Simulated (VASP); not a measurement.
# YZn (Pm-3m) in VASP: settings compared

One crystal, YZn, is run at these levels: r2SCAN+D4, r2SCAN50; tasks: density of states, optical spectrum.

All numbers are computed with VASP 6.6.1; they aren't measurements. Logs are shortened: lines on timing, memory, paths and dates and some standing lists are left out, and cuts for length are marked.

## 1. The undisturbed crystal

The structure is cubic, space group Pm-3m (No. 221). Conventional cell: a = 3.560 Å, b = 3.560 Å, c = 3.560 Å, α = 90.00°, β = 90.00°, γ = 90.00°. Y (site symmetry m-3m) is surrounded by 8 Zn at 3.08 Å. Zn (site symmetry m-3m) has 8 Y at 3.08 Å as nearest neighbours.

## 2. Density of states, r2SCAN+D4, spin-orbit coupling, no magnetisation (volume scaled by 1.04)

INCAR

```
PREC = Accurate
ENCUT = 520
EDIFF = 1E-5
ISMEAR = -5
SIGMA = 0.1
LREAL = F
LASPH = T
NELM = 100
ALGO = Normal
ISIF = 2
LWAVE = F
LCHARG = F
MAGMOM = 0 0 0 0 0 0
LORBIT = 11
LSORBIT = T
GGA_COMPAT = F
LMAXMIX = 4
METAGGA = R2SCAN
LMIXTAU = T
IVDW = 13
VDW_S6 = 1.0
VDW_S8 = 0.6018749
VDW_A1 = 0.51559235
VDW_A2 = 5.77342911
NBANDS = 35
NEDOS = 2001
```

KPOINTS

```
regular mesh
0
Monkhorst-Pack
  6 6 6
```

POSCAR

```
YZn
1.0
    3.6068474776      0.0000000000      0.0000000000
    0.0000000000      3.6068474776      0.0000000000
    0.0000000000      0.0000000000      3.6068474776
Y Zn
1 1
Cartesian
    0.0000000000      0.0000000000      0.0000000000
    1.8034237388      1.8034237388      1.8034237388
```

Potentials or basis: VASP PAW PBE potentials, release 54 (Y_sv, Zn).

Started as:

```
$ cat potpaw_PBE.54/Y_sv/POTCAR potpaw_PBE.54/Zn/POTCAR > POTCAR
$ mpirun -np 1 vasp_ncl > vasp.out
```

OUTCAR:

```text
PREC = Accurate
   ENCUT = 520
   EDIFF = 1E-5
   ISMEAR = -5
   LREAL = F
   LASPH = T
   NELM = 100
   ISIF = 2
   LORBIT = 11
   LSORBIT = T
   METAGGA = R2SCAN
   IVDW = 13

 ion  position               nearest neighbor table
   1  0.000  0.000  0.000-   2 3.12   2 3.12   2 3.12   2 3.12   2 3.12   2 3.12   2 3.12   2 3.12

   2  0.500  0.500  0.500-   1 3.12   1 3.12   1 3.12   1 3.12   1 3.12   1 3.12   1 3.12   1 3.12

  LATTYP: Found a simple cubic cell.
 ALAT       =     3.6068474776

  Lattice vectors:

 A1 = (   3.6068474776,   0.0000000000,   0.0000000000)
 A2 = (   0.0000000000,   3.6068474776,   0.0000000000)
 A3 = (   0.0000000000,   0.0000000000,   3.6068474776)

Analysis of symmetry for initial positions (statically):
=====================================================================
 Subroutine PRICEL returns:
 Original cell was already a primitive cell.

 Routine SETGRP: Setting up the symmetry group for a
 simple cubic supercell.

 Subroutine GETGRP returns: Found 48 space group operations
 (whereof 48 operations were pure point group operations)
 out of a pool of 48 trial point group operations.

The static configuration has the point symmetry O_h .

Analysis of symmetry for dynamics (positions and initial velocities):
=====================================================================
 Subroutine PRICEL returns:
 Original cell was already a primitive cell.

 Routine SETGRP: Setting up the symmetry group for a
 simple cubic supercell.

 Subroutine GETGRP returns: Found 48 space group operations
 (whereof 48 operations were pure point group operations)
 out of a pool of 48 trial point group operations.

The dynamic configuration has the point symmetry O_h .

Analysis of structural, dynamic, and magnetic symmetry:
=====================================================================
 Subroutine PRICEL returns:
 Original cell was already a primitive cell.

 Routine SETGRP: Setting up the symmetry group for a
 simple cubic supercell.

 Subroutine GETGRP returns: Found 48 space group operations
 (whereof 48 operations were pure point group operations)
 out of a pool of 48 trial point group operations.

The overall configuration has the point symmetry O_h .

 Subroutine INISYM returns: Found 48 space group operations
 (whereof 48 operations are pure point group operations),
 and found     1 'primitive' translations

----------------------------------------------------------------------------------------

                                     Primitive cell

  volume of cell :      46.9227

  direct lattice vectors                    reciprocal lattice vectors
     3.606847478  0.000000000  0.000000000     0.277250426  0.000000000  0.000000000
     0.000000000  3.606847478  0.000000000     0.000000000  0.277250426  0.000000000
     0.000000000  0.000000000  3.606847478     0.000000000  0.000000000  0.277250426

  length of vectors
     3.606847478  3.606847478  3.606847478     0.277250426  0.277250426  0.277250426

  position of ions in fractional coordinates (direct lattice)
     0.000000000  0.000000000  0.000000000
     0.500000000  0.500000000  0.500000000

  ion indices of the primitive-cell ions
   primitive index   ion index
                 1           1
                 2           2

----------------------------------------------------------------------------------------

 KPOINTS: regular mesh

Automatic generation of k-mesh.
 Grid dimensions read from file:
 generate k-points for:    6    6    6

 Generating k-lattice:

  Cartesian coordinates                     Fractional coordinates (reciprocal lattice)
     0.046208404  0.000000000  0.000000000     0.166666667  0.000000000  0.000000000
     0.000000000  0.046208404  0.000000000     0.000000000  0.166666667  0.000000000
     0.000000000  0.000000000  0.046208404     0.000000000  0.000000000  0.166666667

  Length of vectors
     0.046208404  0.046208404  0.046208404

  Shift w.r.t. Gamma in fractional coordinates (k-lattice)
     0.500000000  0.500000000  0.500000000

 TETIRR: Found     88 inequivalent tetrahedra from     1296

 Subroutine IBZKPT returns following result:
 ===========================================

 Found     10 irreducible k-points:

 Following reciprocal coordinates:
            Coordinates               Weight
  0.083333  0.083333  0.083333      8.000000
  0.250000  0.083333  0.083333     24.000000
  0.416667  0.083333  0.083333     24.000000
[... 16 lines left out ...]
   PREC   = accura    normal or accurate (medium, high low for compatibility)
   ISTART =      0    job   : 0-new  1-cont  2-samecut
   ICHARG =      2    charge: 1-file 2-atom 10-const
   ISPIN  =      1    spin polarized calculation?
   LNONCOLLINEAR =      T non collinear calculations
   LSORBIT =      T    spin-orbit coupling
   LASPH  =      T    aspherical Exc in radial PAW
   ENCUT  =  520.0 eV  38.22 Ry    6.18 a.u.   6.71  6.71  6.71*2*pi/ulx,y,z
   NELM   =    100;   NELMIN=  2; NELMDL= -5     # of ELM steps
   EDIFF  = 0.1E-04   stopping-criterion for ELM
   LREAL  =      F    real-space projection
   EDIFFG = 0.1E-03   stopping-criterion for IOM
   NSW    =      0    number of steps for IOM
   IBRION =     -1    ionic relax: 0-MD 1-quasi-New 2-CG
   NFREE  =      0    steps in history (QN), initial steepest desc. (CG)
   ISIF   =      2    stress and relaxation
   ISYM   =      2    0-nonsym 1-usesym 2-fastsym
   POTIM  = 0.5000    time-step for ionic-motion
   TEBEG  =    0.0;   TEEND  =   0.0 temperature during run
   PSTRESS=    0.0 pullay stress
   NELECT =      23.0000    total number of electrons
   NUPDOWN=      -1.0000    fix difference up-down
   EMIN   =  10.00;   EMAX   =-10.00  energy-range for DOS
   EFERMI =   0.00;   METHOD = LEGACY
   ISMEAR =    -5;   SIGMA  =   0.10  broadening in eV -4-tet -1-fermi 0-gaus
   EFERMI_NEDOS =   21; number of points for ismear=-14 and -15
   IALGO  =     38    algorithm
   IMIX   =      4    mixing-type and parameters
     AMIX     =   0.40;   BMIX     =  1.00
     AMIX_MAG =   1.60;   BMIX_MAG =  1.00
  volume/ion in A,a.u.               =      23.46       158.33
  Fermi-wavevector in a.u.,A,eV,Ry     =   1.290792  2.439244 22.669272  1.666144
  Thomas-Fermi vector in A             =   2.422602
   LORBIT       =     11    0 simple, 1 ext, 2 COOP (PROOUT), +10 PAW based schemes
   METAGGA = R2SCAN    functional components
   LHFCALC =     F    Hartree Fock is set to
   AEXX    =    0.0000 exact exchange contribution
   IVDW    =    13    specifies the selected vdW correction
   LEPSILON=     F    determine dielectric tensor
   LRPA    =     F    only Hartree local field effects (RPA)
 Fermi weights with tetrahedron method with Bloechl corrections
  energy-cutoff  :      520.00
  volume of cell :       46.92
 maximum number of plane-waves:      2554
 NGX is ok and might be reduce to    28
   NGX = 13   NGY = 13   NGZ = 13

 number of electron      23.0000000 magnetization       0.0000000      0.0000000      0.0000000

 number of electron      22.9999968 magnetization      -0.0000000      0.0000000      0.0000000

 number of electron      22.9999968 magnetization      -0.0000000     -0.0000000      0.0000000

 Free energy of the ion-electron system (eV)
  ---------------------------------------------------
  ext. energy  EPLUGINS =         0.00000000
  ---------------------------------------------------
  free energy    TOTEN  =       -30.03059493 eV

  energy without entropy =      -30.03059493  energy(sigma->0) =      -30.03059493

 E-fermi :   3.0146     XC(G=0): -11.0137

 val. band max:        3.1421084151   @ k =   0.0833   0.0833   0.0833
 cond. band min:       3.1523402085   @ k =   0.0833   0.0833   0.0833
 fundamental gap:      0.0102317935
 Fermi energy:         3.0145573778

 k-point     1 :       0.0833    0.0833    0.0833
  band No.  band energies     occupation
      1     -41.3910      1.00000
      2     -41.3910      1.00000
      3     -21.5636      1.00000
      4     -21.5636      1.00000
      5     -20.1382      1.00000
      6     -20.1382      1.00000
[... 369 lines left out ...]
     34       9.9181      0.00000
     35       9.9608      0.00000

------------------------ aborting loop because EDIFF is reached ----------------------------------------

  DFT-D4 for vdW energy calculation

  Edisp (eV):   -0.17762

  FORCE on cell =-STRESS in cart. coord.  units (eV):
  Direction    XX          YY          ZZ          XY          YZ          ZX
  --------------------------------------------------------------------------------------
  -------------------------------------------------------------------------------------
  Total      -0.83283    -0.83283    -0.83283     0.00000     0.00000    -0.00000
  in kB     -28.43708   -28.43708   -28.43708     0.00000     0.00000    -0.00000
  external pressure =      -28.44 kB  Pullay stress =        0.00 kB

 VOLUME and BASIS-vectors are now :
 -----------------------------------------------------------------------------
  energy-cutoff  :      520.00
  volume of cell :       46.92
      direct lattice vectors                 reciprocal lattice vectors
     3.606847478  0.000000000  0.000000000     0.277250426  0.000000000  0.000000000
     0.000000000  3.606847478  0.000000000     0.000000000  0.277250426  0.000000000
     0.000000000  0.000000000  3.606847478     0.000000000  0.000000000  0.277250426

 POSITION                                       TOTAL-FORCE (eV/Angst)
 -----------------------------------------------------------------------------------
      0.00000      0.00000      0.00000         0.000000      0.000000      0.000000
      1.80342      1.80342      1.80342         0.000000      0.000000      0.000000
 -----------------------------------------------------------------------------------
    total drift:                                0.000000      0.000000      0.000000

  FREE ENERGIE OF THE ION-ELECTRON SYSTEM (eV)
  ---------------------------------------------------
  free  energy   TOTEN  =       -30.2082132214 eV

  energy  without entropy=      -30.2082132214  energy(sigma->0) =      -30.20821322

 Spin-Orbit-Coupling matrix elements

 Ion:    1  E_soc:     -0.0942480
 l=   1
     0.0000000    -0.0155867    -0.0155867
    -0.0155867     0.0000000    -0.0155867
    -0.0155867    -0.0155867     0.0000000
 l=   2
     0.0000000    -0.0000307     0.0000000    -0.0000307    -0.0000906
    -0.0000307     0.0000000    -0.0000679    -0.0000307    -0.0000226
     0.0000000    -0.0000679     0.0000000    -0.0000679     0.0000000
    -0.0000307    -0.0000307    -0.0000679     0.0000000    -0.0000226
    -0.0000906    -0.0000226     0.0000000    -0.0000226     0.0000000
 l=   3
     0.0000000     0.0000000     0.0000000     0.0000000     0.0000000     0.0000000     0.0000000
     0.0000000     0.0000000     0.0000000     0.0000000     0.0000000     0.0000000     0.0000000
     0.0000000     0.0000000     0.0000000     0.0000000     0.0000000     0.0000000     0.0000000
     0.0000000     0.0000000     0.0000000     0.0000000     0.0000000     0.0000000     0.0000000
     0.0000000     0.0000000     0.0000000     0.0000000     0.0000000     0.0000000     0.0000000
     0.0000000     0.0000000     0.0000000     0.0000000     0.0000000     0.0000000     0.0000000
     0.0000000     0.0000000     0.0000000     0.0000000     0.0000000     0.0000000     0.0000000

 Ion:    2  E_soc:     -0.0091692
 l=   1
     0.0000000    -0.0004861    -0.0004861
    -0.0004861     0.0000000    -0.0004861
    -0.0004861    -0.0004861     0.0000000
 l=   2
     0.0000000    -0.0002288     0.0000000    -0.0002288    -0.0008133
    -0.0002288     0.0000000    -0.0006100    -0.0002288    -0.0002033
     0.0000000    -0.0006100     0.0000000    -0.0006100     0.0000000
    -0.0002288    -0.0002288    -0.0006100     0.0000000    -0.0002033
    -0.0008133    -0.0002033     0.0000000    -0.0002033     0.0000000
 l=   3
     0.0000000     0.0000000     0.0000000     0.0000000     0.0000000     0.0000000     0.0000000
     0.0000000     0.0000000     0.0000000     0.0000000     0.0000000     0.0000000     0.0000000
     0.0000000     0.0000000     0.0000000     0.0000000     0.0000000     0.0000000     0.0000000
     0.0000000     0.0000000     0.0000000     0.0000000     0.0000000     0.0000000     0.0000000
     0.0000000     0.0000000     0.0000000     0.0000000     0.0000000     0.0000000     0.0000000
     0.0000000     0.0000000     0.0000000     0.0000000     0.0000000     0.0000000     0.0000000
     0.0000000     0.0000000     0.0000000     0.0000000     0.0000000     0.0000000     0.0000000

 total charge

# of ion       s       p       d       f       tot
--------------------------------------------------
    1        2.213   6.329   0.853   0.017   9.412
    2        0.655   0.442   9.687   0.000  10.784
--------------------------------------------------
tot          2.868   6.771  10.540   0.017  20.196

 magnetization (x)

# of ion       s       p       d       f       tot
--------------------------------------------------
    1        0.000   0.000   0.000   0.000   0.000
    2       -0.000  -0.000  -0.000   0.000  -0.000
--------------------------------------------------
tot          0.000   0.000   0.000   0.000   0.000

 magnetization (y)

# of ion       s       p       d       f       tot
--------------------------------------------------
    1        0.000  -0.000   0.000   0.000   0.000
    2        0.000   0.000   0.000   0.000   0.000
--------------------------------------------------
tot          0.000  -0.000   0.000   0.000   0.000

 magnetization (z)

# of ion       s       p       d       f       tot
--------------------------------------------------
    1       -0.000   0.000   0.000   0.000   0.000
    2        0.000   0.000   0.000   0.000   0.000
--------------------------------------------------
tot         -0.000   0.000   0.000   0.000   0.000
```

Run time: 98 s. Hardware: 1 thread of Intel Xeon 6975P-C (Granite Rapids), shared host; peak memory 0.3 GiB.

Results:

| Property | Result |
| --- | --- |
| Free energy | -30.2082 eV |
| Pressure | -2.8 GPa |
| Valence electrons inside the program's atomic spheres | Y 9.41; Zn 10.78 |
| Dispersion energy per atom | -0.089 eV |

Caveat: the PAW data sets were made with another functional, which shifts forces and pressure a little.

(Part 1 of 2 ends here.)
